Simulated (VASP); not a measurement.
# PdPt3 (I4/mmm) in VASP: further runs

One crystal, PdPt3, is run at these levels: PBEsol; tasks: single point.

All numbers are computed with VASP 6.6.1; they aren't measurements. Logs are shortened: lines on timing, memory, paths and dates and some standing lists are left out, and cuts for length are marked.

## (1) The undisturbed crystal

It takes space group I4/mmm (No. 139, tetragonal). Conventional cell: a = 3.944 Å, b = 3.944 Å, c = 7.831 Å, α = 90.00°, β = 90.00°, γ = 90.00°. Pt (site symmetry 4/mmm) has 8 Pt at 2.78 Å and 4 Pd at 2.79 Å as nearest neighbours. Pt (site symmetry -4m2) has 8 Pt at 2.78 to 2.79 Å and 4 Pd at 2.78 Å as nearest neighbours. Around Pd (site symmetry 4/mmm) lie 12 Pt at 2.78 to 2.79 Å.

The cell comes from a database or a generator and needn't be the stable form of this composition.

## (2) Single point, PBEsol (volume scaled by 0.96)

The input, INCAR:

```
SYSTEM = PdPt3
PREC = Accurate
ENCUT = 520
EDIFF = 1E-6
ISMEAR = -1
SIGMA = 0.05
LREAL = .FALSE.
LASPH = .TRUE.
NELM = 80
ALGO = Fast
ISIF = 2
LWAVE = .FALSE.
LCHARG = .FALSE.
GGA = PS
NBANDS = 28
```

The input, KPOINTS:

```
regular mesh
0
G
  10 10 10
  0 0 0
```

The input, POSCAR:

```
PdPt3
1.0
   -1.9452848999      1.9452848999      3.8628125730
    1.9452848999     -1.9452848999      3.8628125730
    1.9452848999      1.9452848999     -3.8628125730
Pt Pd
3 1
Direct
    0.5000000000      0.5000000000      0.0000000000
    0.2500000000      0.7500000000      0.5000000000
    0.7500000000      0.2500000000      0.5000000000
    0.0000000000      0.0000000000      0.0000000000
```

Potentials or basis: VASP PAW PBE potentials, release 64 (Pt, Pd).

Command:

```
$ cat potpaw_PBE.64/Pt/POTCAR potpaw_PBE.64/Pd/POTCAR > POTCAR
$ mpirun -np 1 vasp_std > vasp.out
```

OUTCAR:

```text
SYSTEM = PdPt3
   PREC = Accurate
   ENCUT = 520
   EDIFF = 1E-6
   ISMEAR = -1
   LREAL = .FALSE.
   LASPH = .TRUE.
   NELM = 80
   ISIF = 2
   GGA = PS

 ion  position               nearest neighbor table
   1  0.500  0.500  0.000-   2 2.74   3 2.74   2 2.74   3 2.74   2 2.74   3 2.74   2 2.74   3 2.74
                             4 2.75   4 2.75   4 2.75   4 2.75
   2  0.250  0.750  0.500-   1 2.74   4 2.74   1 2.74   4 2.74   4 2.74   1 2.74   4 2.74   1 2.74
                             3 2.75   3 2.75   3 2.75   3 2.75
   3  0.750  0.250  0.500-   1 2.74   4 2.74   1 2.74   4 2.74   1 2.74   4 2.74   1 2.74   4 2.74
                             2 2.75   2 2.75   2 2.75   2 2.75
   4  0.000  0.000  0.000-   2 2.74   3 2.74   2 2.74   3 2.74   3 2.74   2 2.74   3 2.74   2 2.74
                             1 2.75   1 2.75   1 2.75   1 2.75

  LATTYP: Found a body centered tetragonal cell.
 ALAT       =     3.8905697998
 C/A-ratio  =     1.9857310223

  Lattice vectors:

 A1 = (  -1.9452848999,   1.9452848999,   3.8628125730)
 A2 = (   1.9452848999,  -1.9452848999,   3.8628125730)
 A3 = (   1.9452848999,   1.9452848999,  -3.8628125730)

Analysis of symmetry for initial positions (statically):
=====================================================================
 Subroutine PRICEL returns:
 Original cell was already a primitive cell.

 Routine SETGRP: Setting up the symmetry group for a
 body centered tetragonal supercell.

 Subroutine GETGRP returns: Found 16 space group operations
 (whereof 16 operations were pure point group operations)
 out of a pool of 16 trial point group operations.

The static configuration has the point symmetry D_4h.

Analysis of symmetry for dynamics (positions and initial velocities):
=====================================================================
 Subroutine PRICEL returns:
 Original cell was already a primitive cell.

 Routine SETGRP: Setting up the symmetry group for a
 body centered tetragonal supercell.

 Subroutine GETGRP returns: Found 16 space group operations
 (whereof 16 operations were pure point group operations)
 out of a pool of 16 trial point group operations.

The dynamic configuration has the point symmetry D_4h.

 Subroutine INISYM returns: Found 16 space group operations
 (whereof 16 operations are pure point group operations),
 and found     1 'primitive' translations

----------------------------------------------------------------------------------------

                                     Primitive cell

  volume of cell :      58.4696

  direct lattice vectors                    reciprocal lattice vectors
    -1.945284900  1.945284900  3.862812573     0.000000000  0.257031759  0.129439363
     1.945284900 -1.945284900  3.862812573     0.257031759  0.000000000  0.129439363
     1.945284900  1.945284900 -3.862812573     0.257031759  0.257031759  0.000000000

  length of vectors
     4.742318806  4.742318806  4.742318806     0.287784423  0.287784423  0.363497800

  position of ions in fractional coordinates (direct lattice)
     0.500000000  0.500000000  0.000000000
     0.250000000  0.750000000  0.500000000
     0.750000000  0.250000000  0.500000000
     0.000000000  0.000000000  0.000000000

  ion indices of the primitive-cell ions
   primitive index   ion index
                 1           1
                 2           2
                 3           3
                 4           4

----------------------------------------------------------------------------------------

 KPOINTS: regular mesh

Automatic generation of k-mesh.
 Grid dimensions read from file:
 generate k-points for:   10   10   10

 Generating k-lattice:

  Cartesian coordinates                     Fractional coordinates (reciprocal lattice)
     0.000000000  0.025703176  0.012943936     0.100000000  0.000000000 -0.000000000
     0.025703176  0.000000000  0.012943936     0.000000000  0.100000000 -0.000000000
     0.025703176  0.025703176  0.000000000     0.000000000  0.000000000  0.100000000

  Length of vectors
     0.028778442  0.028778442  0.036349780

  Shift w.r.t. Gamma in fractional coordinates (k-lattice)
     0.000000000  0.000000000  0.000000000

 Subroutine IBZKPT returns following result:
 ===========================================

 Found    102 irreducible k-points:

 Following reciprocal coordinates:
            Coordinates               Weight
  0.000000  0.000000  0.000000      1.000000
  0.100000 -0.000000  0.000000      8.000000
  0.200000 -0.000000  0.000000      8.000000
  0.300000  0.000000  0.000000      8.000000
  0.400000  0.000000  0.000000      8.000000
  0.500000  0.000000  0.000000      4.000000
[... 16 lines left out ...]
  0.300000  0.300000  0.000000      8.000000
  0.400000  0.300000  0.000000     16.000000
 [... further k-points ...]
   k-points           NKPTS =    102   k-points in BZ     NKDIM =    102   number of bands    NBANDS=     28
   number of dos      NEDOS =    301   number of ions     NIONS =      4
   total plane-waves  NPLWV =  46656
   dimension x,y,z NGX =    36 NGY =   36 NGZ =   36
   dimension x,y,z NGXF=    72 NGYF=   72 NGZF=   72
   ions per type =               3   1
   NGX,Y,Z   is equivalent  to a cutoff of  12.62, 12.62, 12.62 a.u.
   NGXF,Y,Z  is equivalent  to a cutoff of  25.24, 25.24, 25.24 a.u.
 SYSTEM =  PdPt3
   PREC   = accura    normal or accurate (medium, high low for compatibility)
   ISTART =      0    job   : 0-new  1-cont  2-samecut
   ICHARG =      2    charge: 1-file 2-atom 10-const
   ISPIN  =      1    spin polarized calculation?
   LNONCOLLINEAR =      F non collinear calculations
   LSORBIT =      F    spin-orbit coupling
   LASPH  =      T    aspherical Exc in radial PAW
   ENCUT  =  520.0 eV  38.22 Ry    6.18 a.u.   8.82  8.82  8.82*2*pi/ulx,y,z
   NELM   =     80;   NELMIN=  2; NELMDL= -5     # of ELM steps
   EDIFF  = 0.1E-05   stopping-criterion for ELM
   LREAL  =      F    real-space projection
   EDIFFG = 0.1E-04   stopping-criterion for IOM
   NSW    =      0    number of steps for IOM
   IBRION =     -1    ionic relax: 0-MD 1-quasi-New 2-CG
   NFREE  =      0    steps in history (QN), initial steepest desc. (CG)
   ISIF   =      2    stress and relaxation
   ISYM   =      2    0-nonsym 1-usesym 2-fastsym
   POTIM  = 0.5000    time-step for ionic-motion
   TEBEG  =    0.0;   TEEND  =   0.0 temperature during run
   PSTRESS=    0.0 pullay stress
   NELECT =      40.0000    total number of electrons
   NUPDOWN=      -1.0000    fix difference up-down
   EMIN   =  10.00;   EMAX   =-10.00  energy-range for DOS
   EFERMI =   0.00;   METHOD = LEGACY
   ISMEAR =    -1;   SIGMA  =   0.05  broadening in eV -4-tet -1-fermi 0-gaus
   EFERMI_NEDOS =   21; number of points for ismear=-14 and -15
   IALGO  =     68    algorithm
   IMIX   =      4    mixing-type and parameters
     AMIX     =   0.40;   BMIX     =  1.00
     AMIX_MAG =   1.60;   BMIX_MAG =  1.00
  volume/ion in A,a.u.               =      14.62        98.64
  Fermi-wavevector in a.u.,A,eV,Ry     =   1.442508  2.725944 28.311390  2.080828
  Thomas-Fermi vector in A             =   2.561020
   LORBIT       =      0    0 simple, 1 ext, 2 COOP (PROOUT), +10 PAW based schemes
   GGA     = PS    functional components
   LHFCALC =     F    Hartree Fock is set to
   AEXX    =    0.0000 exact exchange contribution
   IVDW    =     0    specifies the selected vdW correction
   LEPSILON=     F    determine dielectric tensor
   LRPA    =     F    only Hartree local field effects (RPA)
 non-spin polarized calculation
 RMM-DIIS sequential band-by-band and
  energy-cutoff  :      520.00
  volume of cell :       58.47
 maximum number of plane-waves:      1592
   NGX = 17   NGY = 17   NGZ = 17

 number of electron      40.0000002 magnetization

 Free energy of the ion-electron system (eV)
  ---------------------------------------------------
  ext. energy  EPLUGINS =         0.00000000
  ---------------------------------------------------
  free energy    TOTEN  =       -26.96856001 eV

  energy without entropy =      -26.90841564  energy(sigma->0) =      -26.93848783

 E-fermi :  11.2087     XC(G=0): -13.7269

 val. band max:       11.2070275839   @ k =   0.4000   0.3000   0.0000
 cond. band min:      11.2101609430   @ k =   0.5000   0.4000   0.0000
 fundamental gap:      0.0031333591
 Fermi energy:        11.2087388834

 k-point     1 :       0.0000    0.0000    0.0000
  band No.  band energies     occupation
      1       1.3246      2.00000
      2       4.2706      2.00000
      3       4.6742      2.00000
      4       5.4653      2.00000
      5       5.8393      2.00000
      6       6.6513      2.00000
[... 20 lines left out ...]
     27      20.0870      0.00000
     28      20.0870      0.00000

 k-point     2 :       0.1000   -0.0000    0.0000
  band No.  band energies     occupation
      1       1.4915      2.00000
      2       4.3816      2.00000
      3       4.7718      2.00000
      4       5.4955      2.00000
      5       5.8352      2.00000
      6       6.3319      2.00000
[... 20 lines left out ...]
     27      20.5710      0.00000
     28      20.7265      0.00000

 k-point     3 :       0.2000   -0.0000    0.0000
  band No.  band energies     occupation
      1       1.9748      2.00000
      2       4.7015      2.00000
      3       5.0590      2.00000
      4       5.4916      2.00000
      5       5.7813      2.00000
      6       6.0946      2.00000
[... 20 lines left out ...]
     27      21.0661      0.00000
     28      21.5805      0.00000

 k-point     4 :       0.3000    0.0000    0.0000
  band No.  band energies     occupation
      1       2.7192      2.00000
      2       5.1834      2.00000
      3       5.4359      2.00000
      4       5.5163      2.00000
      5       5.7593      2.00000
      6       5.9631      2.00000
[... 578 lines left out ...]
     27      19.0367      0.00000
     28      21.9662      0.00000

 k-point    23 :       0.3000    0.3000    0.0000
  band No.  band energies     occupation
      1       3.7507      2.00000
      2       4.9436      2.00000
      3       5.1000      2.00000
      4       5.2342      2.00000
      5       6.3068      2.00000
      6       6.4148      2.00000
[... 20 lines left out ...]
     27      20.2717      0.00000
     28      23.2911      0.00000

 k-point    24 :       0.4000    0.3000    0.0000
  band No.  band energies     occupation
      1       4.0292      2.00000
      2       4.7274      2.00000
      3       5.0665      2.00000
      4       5.4890      2.00000
      5       6.4308      2.00000
      6       6.5655      2.00000
[... 20 lines left out ...]
     27      21.2830      0.00000
     28      22.0990      0.00000

 [... further k-points ...]
[... 5 lines left out ...]
  --------------------------------------------------------------------------------------
  -------------------------------------------------------------------------------------
  Total        1.6270702      1.6270702      1.8010529      0.0000000     -0.0000000      0.0000000
  in kB       44.5847982     44.5847982     49.3522545      0.0000000     -0.0000000      0.0000000
  external PRESSURE =      46.1739503 kB  Pullay stress =       0.0000000 kB

 VOLUME and BASIS-vectors are now :
 -----------------------------------------------------------------------------
  energy-cutoff  :      520.00
  volume of cell :       58.47
      direct lattice vectors                 reciprocal lattice vectors
    -1.945284900  1.945284900  3.862812573     0.000000000  0.257031759  0.129439363
     1.945284900 -1.945284900  3.862812573     0.257031759  0.000000000  0.129439363
     1.945284900  1.945284900 -3.862812573     0.257031759  0.257031759  0.000000000

 POSITION                                       TOTAL-FORCE (eV/Angst)
 -----------------------------------------------------------------------------------
      0.00000      0.00000      3.86281         0.000000      0.000000      0.000000
      1.94528     -0.00000      1.93141         0.000000      0.000000     -0.000000
     -0.00000      1.94528      1.93141        -0.000000     -0.000000     -0.000000
      0.00000      0.00000      0.00000         0.000000      0.000000      0.000000
 -----------------------------------------------------------------------------------
    total drift:                               -0.000000      0.000000      0.000000

  FREE ENERGIE OF THE ION-ELECTRON SYSTEM (eV)
  ---------------------------------------------------
  free  energy   TOTEN  =       -26.9685600115 eV

  energy  without entropy=      -26.9084156415  energy(sigma->0) =      -26.93848783
```

Run time: 2.9 min. Hardware: 1 thread of Intel Xeon Platinum 8488C (Sapphire Rapids), shared host; peak memory 0.31 GiB.

What came out:

```yaml
Free_energy: -26.9686 eV
Pressure: 4.6 GPa
Band_gap_on_the_k_mesh: none (metal or under the smearing width)
```

Stress tensor (GPa, compression positive):
```
4.46 0.00 0.00
0.00 4.46 0.00
0.00 0.00 4.94
```

Levels at points of the mesh, in eV from the Fermi level:
```csv
k point,band 16,band 17,band 18,band 19,band 20,band 21,band 22,band 23,band 24,band 25
"(0.00, 0.00, 0.00)",-1.54,0.00,0.23,0.45,0.45,0.63,2.15,7.51,7.88,8.22
"(0.50, 0.00, 0.00)",-1.93,-1.91,-1.84,-0.61,-0.30,-0.11,0.22,4.53,4.56,9.70
"(0.50, 0.50, 0.00)",-1.65,-0.35,-0.20,-0.11,-0.02,0.10,0.10,1.77,2.08,5.85
"(0.50, 0.50, 0.50)",-0.76,-0.10,0.12,0.22,0.49,0.49,0.62,2.01,2.01,8.96
```

Caveat: the PAW data sets were made with another functional, which shifts forces and pressure a little.

## (3) Single point, PBEsol (volume scaled by 0.98)

The input, INCAR:

```
PREC     = Accurate       # precision mode
ENCUT    = 520            # plane-wave cutoff, eV
EDIFF    = 1E-6           # SCF threshold, eV
ISMEAR   = -1             # smearing method
SIGMA    = 0.05           # smearing width, eV
LREAL    = F              # projectors in reciprocal space
LASPH    = T              # aspherical terms in the spheres
NELM     = 80             # most SCF steps
ALGO     = Fast           # electronic algorithm
ISIF     = 2              # what is computed and relaxed
LWAVE    = F              # write WAVECAR
LCHARG   = F              # write CHGCAR
GGA      = PS             # functional
NBANDS   = 28             # bands
```

The input, KPOINTS:

```
Automatic mesh
0
Gamma
  10 10 10
```

The input, POSCAR:

```
PdPt3
1.0
   -1.9587010818      1.9587010818      3.8894535016
    1.9587010818     -1.9587010818      3.8894535016
    1.9587010818      1.9587010818     -3.8894535016
Pt Pd
3 1
Direct
    0.5000000000      0.5000000000      0.0000000000
    0.2500000000      0.7500000000      0.5000000000
    0.7500000000      0.2500000000      0.5000000000
    0.0000000000      0.0000000000      0.0000000000
```

Potentials or basis: VASP PAW PBE potentials, release 64 (Pt, Pd).

Command:

```
$ cat potpaw_PBE.64/Pt/POTCAR potpaw_PBE.64/Pd/POTCAR > POTCAR
$ mpirun -np 1 vasp_std > vasp.out
```

Run time: 2.8 min. Hardware: 1 thread of Intel Xeon Platinum 8488C (Sapphire Rapids), shared host; peak memory 0.31 GiB.

The run converged. Its results:

```
Free energy            : -26.9823 eV
Pressure               : -1.1 GPa
Band gap on the k mesh : none (metal or under the smearing width)
```

Stress tensor (GPa, compression positive):
```
-1.27  0.00  0.00
 0.00 -1.27  0.00
 0.00  0.00 -0.82
```

Levels at points of the mesh, in eV from the Fermi level:
```tsv
k point	band 16	band 17	band 18	band 19	band 20	band 21	band 22	band 23	band 24	band 25
(0.00, 0.00, 0.00)	-1.49	-0.01	0.22	0.43	0.43	0.60	2.18	7.36	7.73	8.12
(0.50, 0.00, 0.00)	-1.87	-1.84	-1.77	-0.59	-0.29	-0.11	0.21	4.44	4.49	9.55
(0.50, 0.50, 0.00)	-1.60	-0.27	-0.12	-0.10	-0.02	0.09	0.10	1.73	2.02	5.69
(0.50, 0.50, 0.50)	-0.74	-0.10	0.11	0.21	0.47	0.47	0.60	2.04	2.04	8.74
```

Caveat: the PAW data sets were made with another functional, which shifts forces and pressure a little.
